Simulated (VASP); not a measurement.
A run of VASP 6.6.1:

Contents of POSCAR:

```
Mo2C
1.0
    4.7476456414      0.0000000000      0.0000000000
    0.0000000000      6.0599485542      0.0000000000
    0.0000000000      0.0000000000      5.2231657940
  Mo              C
     8     4
Direct
     0.2462155106213828    0.1224352119321139    0.0796043298429652
     0.2537844893786172    0.3775647880678861    0.5796043298429652
     0.7462155106213828    0.3775647880678861    0.9203956701570348
     0.7537844893786172    0.1224352119321139    0.4203956701570348
     0.7537844893786172    0.8775647880678861    0.9203956701570348
     0.7462155106213828    0.6224352119321139    0.4203956701570348
     0.2537844893786172    0.6224352119321139    0.0796043298429652
     0.2462155106213828    0.8775647880678861    0.5796043298429652
     0.0000000000000000    0.3770740184691590    0.2500000000000000
     0.5000000000000000    0.1229259815308410    0.7500000000000000
     0.0000000000000000    0.6229259815308410    0.7500000000000000
     0.5000000000000000    0.8770740184691590    0.2500000000000000
```

The input INCAR.step1:

```
ALGO = Fast ; EDIFF = 1E-8
EDIFFG = -0.002 ; ENCUT = 600
GGA = PE ; IBRION = 2
ISIF = 3 ; ISMEAR = 1
KPAR = 4 ; LASPH = True
LCHARG = False ; LREAL = False
LWAVE = False ; NELM = 80
NSW = 40 ; PREC = Accurate
SIGMA = 0.2
```

File INCAR.step2:

```
ALGO = Fast ; EDIFF = 1E-8
ENCUT = 600 ; GGA = PE
IBRION = 6 ; ISIF = 2
ISMEAR = 1 ; KPAR = 4
LASPH = True ; LCHARG = False
LREAL = False ; LWAVE = False
NELM = 80 ; NFREE = 2
NSW = 1 ; POTIM = 0.015
PREC = Accurate ; SIGMA = 0.2
```

Contents of KPOINTS:

```
k-points
0
Gamma
  10 8 8
```

Potentials or basis: VASP PAW PBE potentials, release 64 (Mo_sv, C).

Launch:

```console
$ cat potpaw_PBE.64/Mo_sv/POTCAR potpaw_PBE.64/C/POTCAR > POTCAR
$ cp INCAR.step1 INCAR
$ mpirun -np 4 vasp_std > vasp.out
$ cp CONTCAR POSCAR
$ cp INCAR.step2 INCAR
$ mpirun -np 4 vasp_std > vasp.out
```

Hardware: 4 MPI ranks on Intel(R) Xeon(R) Platinum 8488C (Sapphire Rapids), on a shared host.

Task: Estimate the wall time of this run.

Result: Run time: 3 h on 4 MPI ranks on Intel(R) Xeon(R) Platinum 8488C (Sapphire Rapids), on a shared host, peak memory 4.5 GiB a rank. Counts: scf iterations 172, k points 150, ion steps 8.
